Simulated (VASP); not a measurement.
# LuCd (Pm-3m) in VASP: vibrations by perturbation theory with PBEsol

Aim: the vibrations by perturbation theory of LuCd with PBEsol.

Program: VASP 6.6.1. These are calculated values, not measurements. Logs are shortened: lines on timing, memory, paths and dates and some standing lists are left out, and cuts for length are marked.

## 1. The cell of the first run

The structure is cubic, space group Pm-3m (No. 221). The conventional cell has a = 3.644 Å, b = 3.644 Å, c = 3.644 Å, α = 90.00°, β = 90.00°, γ = 90.00°. Lu (site symmetry m-3m) has 8 Cd at 3.16 Å and 6 Lu at 3.64 Å within 4.2 Å. Cd (site symmetry m-3m) has 8 Lu at 3.16 Å and 6 Cd at 3.64 Å within 4.2 Å.

## 2. Vibrations by perturbation theory, PBEsol (24.20 Å³/atom)

Input file INCAR:

```
SYSTEM = LuCd
ALGO = Normal
EDIFF = 1E-8
ENCUT = 520
GGA = PS
IBRION = 8
ISIF = 2
ISMEAR = -1
LASPH = .True.
LCHARG = .True.
LREAL = .False.
LWAVE = .False.
NELM = 80
NSW = 1
PREC = Accurate
SIGMA = 0.1
```

Input file KPOINTS:

```
k-points
0
Gamma
  10 10 10
  0 0 0
```

Input file POSCAR:

```
LuCd
1.0
    3.6443209326      0.0000000000      0.0000000000
    0.0000000000      3.6443209326      0.0000000000
    0.0000000000      0.0000000000      3.6443209326
Lu Cd
1 1
Direct
    0.5000000000      0.5000000000      0.5000000000
    0.0000000000      0.0000000000      0.0000000000
```

Potentials or basis: VASP PAW PBE potentials, release 64 (Lu, Cd).

Launch:

```sh
cat potpaw_PBE.64/Lu/POTCAR potpaw_PBE.64/Cd/POTCAR > POTCAR
mpirun -np 1 vasp_std > vasp.out
```

OUTCAR:

```text
SYSTEM = LuCd
   EDIFF = 1E-8
   ENCUT = 520
   GGA = PS
   IBRION = 8
   ISIF = 2
   ISMEAR = -1
   LASPH = .True.
   LREAL = .False.
   NELM = 80
   NSW = 1
   PREC = Accurate

 ion  position               nearest neighbor table
   1  0.500  0.500  0.500-   2 3.16   2 3.16   2 3.16   2 3.16   2 3.16   2 3.16   2 3.16   2 3.16

   2  0.000  0.000  0.000-   1 3.16   1 3.16   1 3.16   1 3.16   1 3.16   1 3.16   1 3.16   1 3.16

  LATTYP: Found a simple cubic cell.
 ALAT       =     3.6443209326

  Lattice vectors:

 A1 = (   3.6443209326,   0.0000000000,   0.0000000000)
 A2 = (   0.0000000000,   3.6443209326,   0.0000000000)
 A3 = (   0.0000000000,   0.0000000000,   3.6443209326)

Analysis of symmetry for initial positions (statically):
=====================================================================
 Subroutine PRICEL returns:
 Original cell was already a primitive cell.

 Routine SETGRP: Setting up the symmetry group for a
 simple cubic supercell.

 Subroutine GETGRP returns: Found 48 space group operations
 (whereof 48 operations were pure point group operations)
 out of a pool of 48 trial point group operations.

The static configuration has the point symmetry O_h .

Analysis of symmetry for dynamics (positions and initial velocities):
=====================================================================
 Subroutine PRICEL returns:
 Original cell was already a primitive cell.

 Routine SETGRP: Setting up the symmetry group for a
 simple cubic supercell.

 Subroutine GETGRP returns: Found 48 space group operations
 (whereof 48 operations were pure point group operations)
 out of a pool of 48 trial point group operations.

The dynamic configuration has the point symmetry O_h .

 Subroutine INISYM returns: Found 48 space group operations
 (whereof 48 operations are pure point group operations),
 and found     1 'primitive' translations

----------------------------------------------------------------------------------------

                                     Primitive cell

  volume of cell :      48.4005

  direct lattice vectors                    reciprocal lattice vectors
     3.644320933  0.000000000  0.000000000     0.274399543  0.000000000  0.000000000
     0.000000000  3.644320933  0.000000000     0.000000000  0.274399543  0.000000000
     0.000000000  0.000000000  3.644320933     0.000000000  0.000000000  0.274399543

  length of vectors
     3.644320933  3.644320933  3.644320933     0.274399543  0.274399543  0.274399543

  position of ions in fractional coordinates (direct lattice)
     0.500000000  0.500000000  0.500000000
     0.000000000  0.000000000  0.000000000

  ion indices of the primitive-cell ions
   primitive index   ion index
                 1           1
                 2           2

----------------------------------------------------------------------------------------

 KPOINTS: k-points

Automatic generation of k-mesh.
 Grid dimensions read from file:
 generate k-points for:   10   10   10

 Generating k-lattice:

  Cartesian coordinates                     Fractional coordinates (reciprocal lattice)
     0.027439954  0.000000000  0.000000000     0.100000000  0.000000000  0.000000000
     0.000000000  0.027439954  0.000000000     0.000000000  0.100000000  0.000000000
     0.000000000  0.000000000  0.027439954     0.000000000  0.000000000  0.100000000

  Length of vectors
     0.027439954  0.027439954  0.027439954

  Shift w.r.t. Gamma in fractional coordinates (k-lattice)
     0.000000000  0.000000000  0.000000000

 Subroutine IBZKPT returns following result:
 ===========================================

 Found     56 irreducible k-points:

 Following reciprocal coordinates:
            Coordinates               Weight
  0.000000  0.000000  0.000000      1.000000
  0.100000  0.000000  0.000000      6.000000
  0.200000  0.000000  0.000000      6.000000
  0.300000  0.000000  0.000000      6.000000
  0.400000  0.000000  0.000000      6.000000
  0.500000  0.000000  0.000000      3.000000
[... 16 lines left out ...]
  0.200000  0.100000  0.100000     24.000000
  0.300000  0.100000  0.100000     24.000000
 [... further k-points ...]
   k-points           NKPTS =     56   k-points in BZ     NKDIM =     56   number of bands    NBANDS=     22
   number of dos      NEDOS =    301   number of ions     NIONS =      2
   total plane-waves  NPLWV =  21952
   dimension x,y,z NGX =    28 NGY =   28 NGZ =   28
   dimension x,y,z NGXF=    56 NGYF=   56 NGZF=   56
   ions per type =               1   1
   NGX,Y,Z   is equivalent  to a cutoff of  12.77, 12.77, 12.77 a.u.
   NGXF,Y,Z  is equivalent  to a cutoff of  25.55, 25.55, 25.55 a.u.
 SYSTEM =  LuCd
   PREC   = accura    normal or accurate (medium, high low for compatibility)
   ISTART =      0    job   : 0-new  1-cont  2-samecut
   ICHARG =      2    charge: 1-file 2-atom 10-const
   ISPIN  =      1    spin polarized calculation?
   LNONCOLLINEAR =      F non collinear calculations
   LSORBIT =      F    spin-orbit coupling
   LASPH  =      T    aspherical Exc in radial PAW
   ENCUT  =  520.0 eV  38.22 Ry    6.18 a.u.   6.78  6.78  6.78*2*pi/ulx,y,z
   NELM   =     80;   NELMIN=  2; NELMDL= -5     # of ELM steps
   EDIFF  = 0.1E-07   stopping-criterion for ELM
   LREAL  =      F    real-space projection
   EDIFFG = 0.1E-06   stopping-criterion for IOM
   NSW    =      1    number of steps for IOM
   IBRION =      8    ionic relax: 0-MD 1-quasi-New 2-CG
   NFREE  =      0    steps in history (QN), initial steepest desc. (CG)
   ISIF   =      2    stress and relaxation
   ISYM   =      2    0-nonsym 1-usesym 2-fastsym
   POTIM  = 0.5000    time-step for ionic-motion
   TEBEG  =    0.0;   TEEND  =   0.0 temperature during run
   PSTRESS=    0.0 pullay stress
   NELECT =      37.0000    total number of electrons
   NUPDOWN=      -1.0000    fix difference up-down
   EMIN   =  10.00;   EMAX   =-10.00  energy-range for DOS
   EFERMI =   0.00;   METHOD = LEGACY
   ISMEAR =    -1;   SIGMA  =   0.10  broadening in eV -4-tet -1-fermi 0-gaus
   EFERMI_NEDOS =   21; number of points for ismear=-14 and -15
   IALGO  =     38    algorithm
   IMIX   =      4    mixing-type and parameters
     AMIX     =   0.40;   BMIX     =  1.00
     AMIX_MAG =   1.60;   BMIX_MAG =  1.00
  volume/ion in A,a.u.               =      24.20       163.31
  Fermi-wavevector in a.u.,A,eV,Ry     =   1.496898  2.828727 30.486612  2.240703
  Thomas-Fermi vector in A             =   2.608855
   LORBIT       =      0    0 simple, 1 ext, 2 COOP (PROOUT), +10 PAW based schemes
   GGA     = PS    functional components
   LHFCALC =     F    Hartree Fock is set to
   AEXX    =    0.0000 exact exchange contribution
   IVDW    =     0    specifies the selected vdW correction
   LEPSILON=     F    determine dielectric tensor
   LRPA    =     F    only Hartree local field effects (RPA)
 non-spin polarized calculation
  energy-cutoff  :      520.00
  volume of cell :       48.40
 maximum number of plane-waves:      1332
 NGX is ok and might be reduce to    28
   NGX = 13   NGY = 13   NGZ = 13

--------------------------------------- Ionic step        1  -------------------------------------------

 number of electron      36.9999999 magnetization

 Free energy of the ion-electron system (eV)
  ---------------------------------------------------
  ext. energy  EPLUGINS =         0.00000000
  ---------------------------------------------------
  free energy    TOTEN  =        -6.78373696 eV

  energy without entropy =       -6.73412295  energy(sigma->0) =       -6.75892996

 E-fermi :   2.6762     XC(G=0): -11.2093

 val. band max:        2.6516833849   @ k =   0.5000   0.3000   0.1000
 cond. band min:       2.6940506474   @ k =   0.2000   0.2000   0.2000
 fundamental gap:      0.0423672625
 Fermi energy:         2.6762303131

 k-point     1 :       0.0000    0.0000    0.0000
  band No.  band energies     occupation
      1     -54.0202      2.00000
      2     -24.6033      2.00000
      3     -24.6033      2.00000
      4     -24.6033      2.00000
      5      -6.1671      2.00000
      6      -6.1671      2.00000
[... 574 lines left out ...]
      6      -5.9348      2.00000
[... 14 lines left out ...]
     21       4.4591      0.00000
     22       6.4470      0.00000

 [... further k-points ...]

------------------------ aborting loop because EDIFF is reached ----------------------------------------

  FORCE on cell =-STRESS in cart. coord.  units (eV):
  Direction    XX          YY          ZZ          XY          YZ          ZX
  --------------------------------------------------------------------------------------
  -------------------------------------------------------------------------------------
  Total       -0.5378068     -0.5378068     -0.5378068      0.0000000      0.0000000     -0.0000000
  in kB      -17.8027488    -17.8027488    -17.8027488      0.0000000      0.0000000     -0.0000000
  external PRESSURE =     -17.8027488 kB  Pullay stress =       0.0000000 kB

 VOLUME and BASIS-vectors are now :
 -----------------------------------------------------------------------------
  energy-cutoff  :      520.00
  volume of cell :       48.40
      direct lattice vectors                 reciprocal lattice vectors
     3.644320933  0.000000000  0.000000000     0.274399543  0.000000000  0.000000000
     0.000000000  3.644320933  0.000000000     0.000000000  0.274399543  0.000000000
     0.000000000  0.000000000  3.644320933     0.000000000  0.000000000  0.274399543

 POSITION                                       TOTAL-FORCE (eV/Angst)
 -----------------------------------------------------------------------------------
      1.82216      1.82216      1.82216         0.000000      0.000000      0.000000
      0.00000      0.00000      0.00000         0.000000      0.000000      0.000000
 -----------------------------------------------------------------------------------
    total drift:                                0.000000      0.000000      0.000000

  FREE ENERGIE OF THE ION-ELECTRON SYSTEM (eV)
  ---------------------------------------------------
  free  energy   TOTEN  =        -6.7837369643 eV

  energy  without entropy=       -6.7341229538  energy(sigma->0) =       -6.75892996

[... ionic steps 2 to 3 ...]

--------------------------------------- Ionic step        4  -------------------------------------------

------------------------ aborting loop because EDIFF is reached ----------------------------------------

[... ionic steps 5 to 6 ...]

--------------------------------------- Ionic step        7  -------------------------------------------

 Free energy of the ion-electron system (eV)
  ---------------------------------------------------
  ---------------------------------------------------
  free energy    TOTEN  =        -0.42653153 eV

  energy without entropy =       -0.42653153

------------------------ aborting loop because EDIFF is reached ----------------------------------------

 INTERNAL STRAIN TENSOR  FOR ION    2  DIRECTION 1   (eV/Angst):
 -----------------------------------------------------------------------------
    -0.03358  0.00000 -0.00000
     0.00000  0.01887  0.00000
     0.00000  0.00000  0.01887

 INTERNAL STRAIN TENSOR FOR ION    2 for displacements in x,y,z  (eV/Angst):
          X           Y           Z          XY          YZ          ZX
  --------------------------------------------------------------------------------
  x     0.00000     0.00000     0.00000     0.00000     0.00000     0.00000
  y     0.00000     0.00000     0.00000     0.00000     0.00000     0.00000
  z     0.00000     0.00000     0.00000     0.00000     0.00000     0.00000

 SECOND DERIVATIVES (NOT SYMMETRIZED)
 ------------------------------------
               1X          1Y          1Z          2X          2Y          2Z
  1X    -3.039343    0.000000   -0.000000    3.039343   -0.000000    0.000000
  1Y     0.000000   -3.039343   -0.000000   -0.000000    3.039343    0.000000
  1Z    -0.000000   -0.000000   -3.039343    0.000000    0.000000    3.039343
  2X     3.138694    0.000000   -0.000000   -3.138694   -0.000000    0.000000
  2Y    -0.000000    3.138694   -0.000000    0.000000   -3.138694    0.000000
  2Z     0.000000   -0.000000    3.138694   -0.000000    0.000000   -3.138694

 Eigenvectors and eigenvalues of the dynamical matrix
 ----------------------------------------------------

   1 f  =    3.327188 THz    20.905339 2PiTHz  110.983046 cm-1    13.760138 meV
             X         Y         Z           dx          dy          dz
      1.822160  1.822160  1.822160     0.619308   -0.000000   -0.000000
      0.000000  0.000000  0.000000    -0.785148   -0.000000    0.000000

   2 f  =    3.327188 THz    20.905339 2PiTHz  110.983046 cm-1    13.760138 meV
             X         Y         Z           dx          dy          dz
      1.822160  1.822160  1.822160    -0.000000    0.619308   -0.000000
      0.000000  0.000000  0.000000    -0.000000   -0.785148    0.000000
[... 11 lines left out ...]
   5 f/i=    0.026019 THz     0.163480 2PiTHz    0.867886 cm-1     0.107604 meV
             X         Y         Z           dx          dy          dz
      1.822160  1.822160  1.822160    -0.000000   -0.785148    0.000000
      0.000000  0.000000  0.000000    -0.000000   -0.619308    0.000000

   6 f/i=    0.026019 THz     0.163480 2PiTHz    0.867886 cm-1     0.107604 meV
             X         Y         Z           dx          dy          dz
      1.822160  1.822160  1.822160     0.000000    0.000000    0.785148
      0.000000  0.000000  0.000000     0.000000    0.000000    0.619308

--------------------------------------------------------------------------------------------------------

 ELASTIC MODULI CONTR FROM IONIC RELAXATION (kBar)
 Direction    XX          YY          ZZ          XY          YZ          ZX
 --------------------------------------------------------------------------------
 XX           0.0000      0.0000      0.0000      0.0000      0.0000      0.0000
 YY           0.0000      0.0000      0.0000      0.0000      0.0000      0.0000
 ZZ           0.0000      0.0000      0.0000      0.0000      0.0000      0.0000
 XY           0.0000      0.0000      0.0000      0.0000      0.0000      0.0000
 YZ           0.0000      0.0000      0.0000      0.0000      0.0000      0.0000
 ZX           0.0000      0.0000      0.0000      0.0000      0.0000      0.0000
 --------------------------------------------------------------------------------
```

Run time: 15 min. Hardware: 1 thread of Oxide Virtual Turin-like, shared host; peak memory 0.39 GiB.

What came out:

| Property | Result |
| --- | --- |
| Highest phonon frequency at Γ | 111 cm⁻¹ |

Phonon frequencies in cm⁻¹ (negative: imaginary):
```csv
q point,frequencies
"(0.000, 0.000, 0.000)",-1 -1 -1 111 111 111
```

Caveat: the cell stands under pressure or tension, which shifts response properties; the PAW data sets were made with another functional, which shifts forces and pressure a little; spin-orbit coupling is left out, which moves the levels of the heavy elements.
